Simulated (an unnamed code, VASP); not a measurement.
# Cross-check of SnO2 between VASP and the unnamed code, part 2 of 2

One calculation is typed for both programs; each brings its own data sets and cutoff. How far apart do they land? The cell is taken from a series of VASP runs on this material, whose earlier steps may have relaxed, scaled or displaced it; both programs get it as it stands.

VASP 6.6.1 and the unnamed code.

So far: The starting structure; VASP: zone-centre phonons, LDA.

### 3. The unnamed code: zone-centre phonons, LDA

Level of this step: the unnamed code beside VASP: Kohn-Sham DFT, plane waves, LDA (unnamed code).

The unnamed code runs on its default PAW (the set named soft_2) files.

The same cell, functional (in two slightly different forms), mesh and smearing now go to the unnamed code, which takes its cutoff from its data sets.

File input.yaml:

```yaml
crystal:
  lattice:
    - [4.7285582088, 0.0, 0.0]
    - [0.0, 4.7285582088, 0.0]
    - [0.0, 0.0, 3.1971715928]
  atoms:
    - { symbol: Sn, position: [0.5, 0.5, 0.5] }
    - { symbol: Sn, position: [0.0, 0.0, 0.0] }
    - { symbol: O, position: [0.8060650871, 0.1939349129, 0.5] }
    - { symbol: O, position: [0.6939349129, 0.6939349129, 0.0] }
    - { symbol: O, position: [0.1939349129, 0.8060650871, 0.5] }
    - { symbol: O, position: [0.3060650871, 0.3060650871, 0.0] }
hamiltonian:
  xc: lda
  pseudopotentials: { kind: paw }
kpoints:
  mp_grid: { grid: [6, 6, 6] }
scf:
  occupations: { method: gaussian, width: 0.03 }
phonons:
  method: dfpt
  qpoints: [[0, 0, 0]]
```

On the command line:

```console
dft run input.yaml --threads 4 --pin off --max-ram 9216MiB --backend cpu --events-out ev --progress --plain --runs-dir out
```

Numbers of over 12 decimals in the logs are rounded to 6 here.

Output:

```text
zone centre: on kpoints.mp_grid the ground state, and the responses unless they are solved on pairs of k-points, stand on 80 of the mesh's 216 k-points, reduced under 2 symmetry operations, with k and −k counted as one. Each operation leaves every solved displacement unchanged or reverses it
Engine: dft, x86_64-unknown-linux-gnu
Pseudopotentials: kind: paw
Pseudopotential: Sn, paw, valence charge 14, recommended cutoff 420 eV (normal), Sn.paw
Pseudopotential: O, paw, valence charge 6, recommended cutoff 420 eV (normal), O.paw
Functional definition: SPW92
  exchange = slater_x
  correlation = pw_c
Crystal: 6 atoms, lattice volume = 71.486 Å³
Basis set: ecut = 420 eV, 1411 PW (Γ), exchange–correlation on 64×64×48 points (8 copies of the dense FFT grid, shifted against one another)
Bands: 32, of which v1, the nominal top of the filled ones, is band 26 counted from 1 (25 counted from 0)
Symmetry: 16 space group operations
k-points: 80 of 216 (irreducible under 2 space group operations, time reversal used)
Non-local potential: Sn, projectors of the file, l = 0: 2, l = 1: 2, l = 2: 2, l = 3: 2
Non-local potential: O, projectors of the file, l = 0: 2, l = 1: 2, l = 2: 1
PAW form: soft (Blöchl's): semilocal exchange-correlation on the pseudo side does not see the compensation charge
PAW frozen core: Sn, regenerated for the run's functional, and the local potential with it (the file was generated under x = pbe(κ = 0.804, μ = 0.219515), c = pbe(β = 0.066725))
PAW frozen core: O, regenerated for the run's functional, and the local potential with it (the file was generated under x = pbe(κ = 0.804, μ = 0.219515), c = pbe(β = 0.066725))
PAW one-centre angular grid: Sn, 590 points (default); XC on 64 Gauss nodes
PAW one-centre angular grid: O, 110 points (default); XC on 64 Gauss nodes
Initial density: superposition of atomic densities (neutral atoms: chi_scale 0, normalization atom), corrected by the library's trained network
Initial wavefunctions: pseudopotential atomic-orbital guess
Functional: x = slater, c = lda
SCF iter   1: F=—  HF=-13980.425524 eV  |F-HF|=—  |Δ(HF+E_count)|=         —  Δρ=1.89e-2  dr2=2.12e-1  ethr=1.77e-3  ⟨swp⟩=6.3  Hψ=11357  notcnv=0  defer=2
preconditioner: auto → Resta (q_TF=auto, 2.587 Å⁻¹)  ε∞=3.7  [insulator: Δε(μ)=0.931 eV  Ē_g=19.395 eV  σ=0.030 eV  W_gap=1.00  n_scr=18 (ndim 8)  ℏωp=31.7 eV  f_vac=0.025  D(μ)=0.00/eV (n_scr^D=0)  ε∞_Penn≈3.7]
SCF iter   2: F=—  HF=-13980.363931 eV  |F-HF|=—  |Δ(HF+E_count)|=   6.16e-2  Δρ=4.93e-3  dr2=6.87e-3  ethr=4.08e-4  ⟨swp⟩=2.3  Hψ=4426  notcnv=0  defer=142
SCF iter   3: F=—  HF=-13980.361538 eV  |F-HF|=—  |Δ(HF+E_count)|=   2.39e-3  Δρ=2.11e-3  dr2=1.73e-3  ethr=1.32e-5  ⟨swp⟩=2.1  Hψ=4761  notcnv=0  defer=142
SCF iter   4: F=—  HF=-13980.360977 eV  |F-HF|=—  |Δ(HF+E_count)|=   5.61e-4  Δρ=3.80e-4  dr2=6.85e-5  ethr=3.32e-6  ⟨swp⟩=2.0  Hψ=4309  notcnv=0  defer=142
SCF iter   5: F=—  HF=-13980.360972 eV  |F-HF|=—  |Δ(HF+E_count)|=   4.81e-6  Δρ=7.20e-5  dr2=2.80e-6  ethr=1.32e-7  ⟨swp⟩=1.0  Hψ=2418  notcnv=0  defer=142
SCF iter   6: F=—  HF=-13980.360973 eV  |F-HF|=—  |Δ(HF+E_count)|=   7.35e-7  Δρ=8.37e-6  dr2=6.83e-8  ethr=5.38e-9  ⟨swp⟩=2.5  Hψ=3539  notcnv=0  defer=142
SCF iter   7: F=—  HF=-13980.360973 eV  |F-HF|=—  |Δ(HF+E_count)|=   1.40e-8  Δρ=1.47e-6  dr2=1.58e-9  ethr=1.31e-10  ⟨swp⟩=2.7  Hψ=4880  notcnv=0  defer=142
SCF iter   8: F=—  HF=-13980.360973 eV  |F-HF|=—  |Δ(HF+E_count)|=  2.22e-10  Δρ=3.22e-7  dr2=7.33e-11  ethr=3.04e-12  ⟨swp⟩=2.2  Hψ=3664  notcnv=0  defer=142
SCF iter   9: F=-13980.360973 eV  HF=-13980.360973 eV  |F-HF|=3.64e-12  |Δ(HF+E_count)|=  7.28e-12  Δρ=4.87e-8  dr2=1.44e-12  ethr=1.00e-12  ⟨swp⟩=11.0  Hψ=13525  notcnv=0
SCF 1 converged in 9 iterations: F = -13980.360973 eV  dr2 = 1.44e-12
  greatest PAW one-centre occupation: 0.998 electrons in one spin orbital (limit 2), on the Sn atom at site 0 (counted from 0), in its partial waves of l = 2
DFPT response loops at Γ: preconditioner auto → Resta (q_TF=auto, 2.587 Å⁻¹)  ε∞=7.4 (no band partly filled); β = 1.00, the filter's whole step (`scf.mixing.beta` (0.50) is not read by the response loops at its default; to damp them type it under 1.00, their step now; it binds the ground state too); Broyden in place of MSR1
SCF converged after 9 iterations
Free energy (F): -13980.360973 eV
Harris-Foulkes:  -13980.360973 eV  (|F-HF|=3.64e-12)
Internal energy: -13980.360973 eV  (E = F + TS)
E sigma→0 (E₀):  -13980.360973 eV
Fermi energy:    9.725577 eV
--- Per-component energies (eV) ---
  E_band       = -130.767379
  E_kinetic    = 1080.936944
  E_local      = -2858.998527  (includes V_loc(G=0)·N_el)
  E_nonlocal   = 150.959469
  E_hartree    = 1477.609696
  E_xc         = -1041.905582
  E_vxc        = -564.305571  (∫ρ·V_xc dr)
  E_paw        = -8602.602011  (= ΣΔE_a)
  E_vpaw       = -894.589320  (= ΣTr[D̂ρ^β])
  E_aug_tail   = 0.010200  (compensation charges beyond the density's cutoff)
  E_ewald      = -4187.608645
  E_core_change = 1.237482  (= ΣΔE_core)
  E_smearing   = -0.000000  (= −TS)
  E_closure    = 0.000000  (closes the sum)
  Σ components = -13980.360973   (vs F -13980.360973, Δ=0.00e0)
--- Band table (eV; the first three rows and the last of 80) ---
  k-point 0: bands = [... 22 lower, 7.8988, 8.3790, 8.3790, 9.1745, 10.2767, 15.0725, 15.2371, 15.2371, ... 2 higher]
  k-point 1: bands = [... 22 lower, 6.9921, 8.3961, 8.3961, 8.9361, 11.7726, 15.5773, 16.3251, 16.3251, ... 2 higher]
  k-point 2: bands = [... 22 lower, 6.6919, 8.1606, 8.1606, 8.2953, 13.7919, 15.8845, 17.7482, 18.3068, ... 2 higher]
  k-point 79: bands = [... 22 lower, 8.1959, 8.1959, 8.3357, 8.3357, 13.8325, 13.8325, 17.8158, 17.8158, ... 2 higher]
--- Phonons (Γ-DFPT): 4 representative perturbations + reference, on 80 of 216 k-points (Σ response iterations 12) ---
  k mesh reduced under 2 symmetry operations, with k and −k counted as one. Each operation leaves every solved displacement unchanged or reverses it
  ASR residual: 3.308e-5 → 0.000e0 eV/Å²; symmetrization residual: 2.333e-6 eV/Å²
  ASR residual per site (eV/Å²): 3.31e-5 3.31e-5 2.43e-5 2.43e-5 2.43e-5 2.43e-5
  Γ frequencies (cm⁻¹): 0.00 0.00 0.00 107.84 145.94 224.02 224.02 279.23 279.23 347.41 455.08 462.34 462.34 554.08 590.88 590.88 621.56 749.06
  non-analytic LO–TO correction: not included (Born effective charges unavailable; polar crystals: no LO–TO splitting at Γ)
--- Phonons (arbitrary-q DFPT): 1 explicit q-point ---
  q = [0, 0, 0] (of the zone-centre solve; hermiticity 1.95e-7, symmetrization 4.14e-14): 0.00 0.00 0.00 107.84 145.94 224.02 224.02 279.23 279.23 347.41 455.08 462.34 462.34 554.08 590.88 590.88 621.56 749.06
  sum rule: each row above includes the acoustic sum rule's correction from the zone centre's row sums; it moved no ω² by more than (0.67 cm⁻¹)²
```

Elapsed: 16 s, on 4 threads of Intel Xeon Platinum 8488C (Sapphire Rapids), shared host; peak memory 0.95 GiB.

In the SCF lines HF is the Harris–Foulkes energy and dr2 the Hartree energy of the density residual, in eV; the loop may stop once dr2 is under the threshold and the program's other checks hold. Hψ counts applications of the Hamiltonian.

### 4. Side by side

Known differences besides the potentials themselves: the two LDA forms differ slightly; the cutoff is 420 eV in the unnamed code and 520 eV in VASP; VASP's log shows a relativistic correction to its local exchange, the unnamed code's none; VASP uses finite displacements, the unnamed code perturbation theory. Total energies have different zeros and are not compared.

Both answers:

| quantity | unnamed code | VASP | difference |
| --- | --- | --- | --- |
| optical mode 1 (cm⁻¹) | 107.8 | 101.1 | +6.70 % |
| optical mode 2 (cm⁻¹) | 145.9 | 146.8 | -0.60 % |
| optical mode 3 to 4 (cm⁻¹) | 224.0 | 223.1 | +0.43 % |
| optical mode 5 to 6 (cm⁻¹) | 279.2 | 281.2 | -0.69 % |
| optical mode 7 (cm⁻¹) | 347.4 | 347.2 | +0.07 % |
| optical mode 8 (cm⁻¹) | 455.1 | 462.3 | -1.56 % |
| optical mode 9 to 10 (cm⁻¹) | 462.3 | 467.0 | -0.99 % |
| optical mode 11 (cm⁻¹) | 554.1 | 560.4 | -1.12 % |
| optical mode 12 to 13 (cm⁻¹) | 590.9 | 599.9 | -1.51 % |
| optical mode 14 (cm⁻¹) | 621.6 | 628.2 | -1.05 % |
| optical mode 15 (cm⁻¹) | 749.1 | 754.6 | -0.74 % |

Modes are paired by rising frequency and degeneracy, not by their patterns, so a pair may still set unlike modes beside each other.

### 5. The unnamed code: relaxation of cell and atoms, r2SCAN

The relaxed volume is the usual yardstick between codes: its relative difference is about their pressure difference at one cell divided by the bulk modulus. The cell compared in this pair holds 71.91 Å³, against 71.49 Å³ for the pair before.

The cell is taken from a series of VASP runs on this material, whose earlier steps may have relaxed, scaled or displaced it; both programs get it as it stands.

File input.yaml:

```yaml
crystal:
  lattice:
    - [4.7456, 0.0, 0.0]
    - [0.0, 4.7456, 0.0]
    - [0.0, 0.0, 3.193]
  atoms:
    - { symbol: Sn, position: [0.5, 0.5, 0.5] }
    - { symbol: Sn, position: [0.0, 0.0, 0.0] }
    - { symbol: O, position: [0.8057, 0.1943, 0.5] }
    - { symbol: O, position: [0.6943, 0.6943, 0.0] }
    - { symbol: O, position: [0.1943, 0.8057, 0.5] }
    - { symbol: O, position: [0.3057, 0.3057, 0.0] }
hamiltonian:
  xc: r2scan
  pseudopotentials: { kind: paw }
kpoints:
  mp_grid: { grid: [6, 6, 6] }
scf:
  occupations: { method: gaussian, width: 0.03 }
relax:
  f_tol: 0.01
  max_steps: 60
  cell: { stress_tol: 0.05 }
output:
  forces: true
  stress: true
```

Output:

```text
[...]
Crystal: 6 atoms, lattice volume = 71.909 Å³
Basis set: ecut = 500 eV, 1835 PW (Γ), exchange–correlation on 144×144×96 points (64 copies of the dense FFT grid, shifted against one another)
Bands: 32, of which v1, the nominal top of the filled ones, is band 26 counted from 1 (25 counted from 0)
Symmetry: 16 space group operations
[...]
k-points: 40 of 216
[...]
cell:  # Å, volume = 72.5172 Å³
    - [4.759705, 0, 0]
    - [0, 4.759705, 0]
    - [0, 0, 3.200966]
  atoms:
    - { symbol: Sn, position: [0.5, 0.5, 0.5] }
    - { symbol: Sn, position: [0, 0, 0] }
    - { symbol: O, position: [0.805832, 0.194168, 0.5] }
    - { symbol: O, position: [0.694168, 0.694168, 0] }
    - { symbol: O, position: [0.194168, 0.805832, 0.5] }
    - { symbol: O, position: [0.305832, 0.305832, 0] }
[key lines of the parts left out:]
SCF converged after 6 iterations
Free energy (F): -14352.427617 eV
Fermi energy:    9.765082 eV
P = ⅓ Tr σ = -0.0152 GPa (-0.152 kbar)
```

Elapsed: 7 s, on 4 threads; peak memory 0.63 GiB; 25 s of CPU time.

### 6. VASP: relaxation of cell and atoms, r2SCAN

The same cell, functional, mesh and smearing now go to VASP, with its own data sets and cutoff.

File INCAR:

```
SYSTEM = SnO2
PREC = Accurate
ENCUT = 520
EDIFF = 1E-07
NELM = 100
ISMEAR = 0
SIGMA = 0.03
LREAL = .FALSE.
ALGO = Normal
METAGGA = R2SCAN
LASPH = .TRUE.
NBANDS = 32
LORBIT = 11
LWAVE = .FALSE.
LCHARG = .FALSE.
KPAR = 4
IBRION = 2
NSW = 50
ISIF = 3
EDIFFG = -0.002
```

File POSCAR:

```
SnO2
1.0
    4.7456000000      0.0000000000      0.0000000000
    0.0000000000      4.7456000000      0.0000000000
    0.0000000000      0.0000000000      3.1930000000
Sn O
2 4
Direct
    0.5000000000      0.5000000000      0.5000000000
    0.0000000000      0.0000000000      0.0000000000
    0.8057000000      0.1943000000      0.5000000000
    0.6943000000      0.6943000000      0.0000000000
    0.1943000000      0.8057000000      0.5000000000
    0.3057000000      0.3057000000      0.0000000000
```

File KPOINTS:

```
Automatic mesh
0
Gamma
6 6 6
0 0 0
```

PAW data sets: Sn_d and O (PBE family, release 64).

On the command line:

```console
mpirun -np 4 vasp_std
```

Output:

```text
[banner, memory and clock lines left out]
running    4 mpi-ranks, on    1 nodes
[...]
|                                                                             |
|               ----> ADVICE to this user running VASP <----                  |
|                                                                             |
|     You enforced a specific xc type in the INCAR file but a different       |
|     [... a line on the potential file left out ...]
|     I HOPE YOU KNOW WHAT YOU ARE DOING!                                     |
|                                                                             |

 LDA part: xc-table for (None), standard interpolation
 POSCAR, INCAR and KPOINTS ok, starting setup
[...]
entering main loop
       N       E                     dE             d eps       ncg     rms          rms(c)
DAV:   1     0.585310759066E+03    0.58531E+03   -0.26815E+04  2840   0.259E+03
DAV:   2    -0.786919528000E+01   -0.59318E+03   -0.57017E+03  2880   0.678E+02
DAV:   3    -0.987282681513E+02   -0.90859E+02   -0.89915E+02  2896   0.222E+02
DAV:   4    -0.103246402659E+03   -0.45181E+01   -0.44969E+01  3128   0.539E+01
[...]
DAV:  16    -0.846206804324E+02   -0.23649E-06   -0.17476E-07  2224   0.378E-03    0.224E-03
DAV:  17    -0.846206805729E+02   -0.14049E-06   -0.17396E-07  2248   0.318E-03    0.510E-04
DAV:  18    -0.846206806009E+02   -0.28001E-07   -0.26899E-08  1760   0.121E-03
   1 F= -.84620681E+02 E0= -.84620681E+02  d E =-.846207E+02
[... from here on, the cycles between the ionic steps are left out ...]
   2 F= -.84611480E+02 E0= -.84611480E+02  d E =0.920063E-02
   3 F= -.84629311E+02 E0= -.84629311E+02  d E =-.863046E-02
   4 F= -.84629310E+02 E0= -.84629310E+02  d E =-.862959E-02
   5 F= -.84629464E+02 E0= -.84629464E+02  d E =-.153916E-03
 trial-energy change:   -0.000154  1 .order   -0.000151   -0.000297   -0.000005
 step:   0.8930(harm=  0.8939)  dis= 0.00111  next Energy=   -84.629464 (dE=-0.154E-03)
 reached required accuracy - stopping structural energy minimisation
```

OUTCAR, selected parts (step 6):

```text
  Total        0.0103811      0.0103811      0.0014340      0.0000000      0.0000000      0.0000000
  in kB        0.2282752      0.2282752      0.0315321      0.0000000      0.0000000      0.0000000
  external PRESSURE =       0.1626942 kB  Pullay stress =       0.0000000 kB

 POSITION                                       TOTAL-FORCE (eV/Angst)
 -----------------------------------------------------------------------------------
      2.38294      2.38294      1.60392        -0.000000     -0.000000      0.000000
     -0.00000      4.76587      0.00000        -0.000000     -0.000000      0.000000
      3.84065      0.92523      1.60392        -0.000443      0.000443      0.000000
      3.30816      3.30816      3.20783         0.000443      0.000443      0.000000
      0.92523      3.84065      1.60392         0.000443     -0.000443      0.000000
      1.45771      1.45771      0.00000        -0.000443     -0.000443      0.000000
 -----------------------------------------------------------------------------------
    total drift:                               -0.000000      0.000000      0.000000

  FREE ENERGIE OF THE ION-ELECTRON SYSTEM (eV)
  ---------------------------------------------------
  free  energy   TOTEN  =       -84.6294641064 eV

  energy  without entropy=      -84.6294641064  energy(sigma->0) =      -84.62946411

 reached required accuracy - stopping structural energy minimisation

[... 1 part as in an earlier step ...]

[... 2 further parts left out ...]
[key lines of the parts left out:]
E-fermi :   5.6838
```

### 7. Side by side

What differs besides the data sets and the points named for the pairs above, as far as they apply: VASP keeps PBE cores, the unnamed code makes them for the functional; both relaxations stop at a tolerance, which leaves soft axes loose, and VASP keeps its plane-wave basis; the cutoff is 500 eV in the unnamed code and 520 eV in VASP; the unnamed code adds a Pulay correction to the stress that steers its cell, VASP none. Total energies have different zeros and are not compared.

Compared:

| quantity | unnamed code | VASP | difference |
| --- | --- | --- | --- |
| volume (Å³) | 72.52 | 72.86 | -0.47 % |
| edge a after relaxation, in the typed setting (Å) | 4.760 | 4.766 | -0.13 % |
| edge c after relaxation, in the typed setting (Å) | 3.201 | 3.208 | -0.21 % |

The walks stopped with -0.02 GPa left in the unnamed code and 0.02 GPa in VASP; each walk ends within a tolerance, so the volume difference is uncertain by about these residues over the bulk modulus, most in soft cells.

### 8. What came out

```
r.m.s. difference of the optical zone-centre modes, each program's sorted by frequency (zone-centre phonons, LDA) : 5.3 cm⁻¹
difference in optical mode 1 (zone-centre phonons, LDA)                                                           : +6.7 %
difference in volume (relaxation of cell and atoms, r2SCAN)                                                       : -0.47 %
```

The difference in volume is -0.47 % (relaxation of cell and atoms, r2SCAN), within the 1.2 % picked in this series as the mark of a large difference, as far as the stopping tolerances let one tell. Among the rows given in per cent, the largest difference of the zone-centre phonons, LDA pair is in optical mode 1, +6.7 %. How closely two codes agree says nothing of how well the functional describes the real material.

[Lines on the potential files, build, host, timing and source positions are cut from VASP's logs without a mark.]

[Logs are printed without paths, hosts, clocks, repeated set-up lines and the standing remarks that a program may print on its own settings, such as how far it seeks lower states.]

[Hosts, paths, dates, database ids (printed as entryN), source tags and the programs' standing remarks are cut or masked in the printed files.]
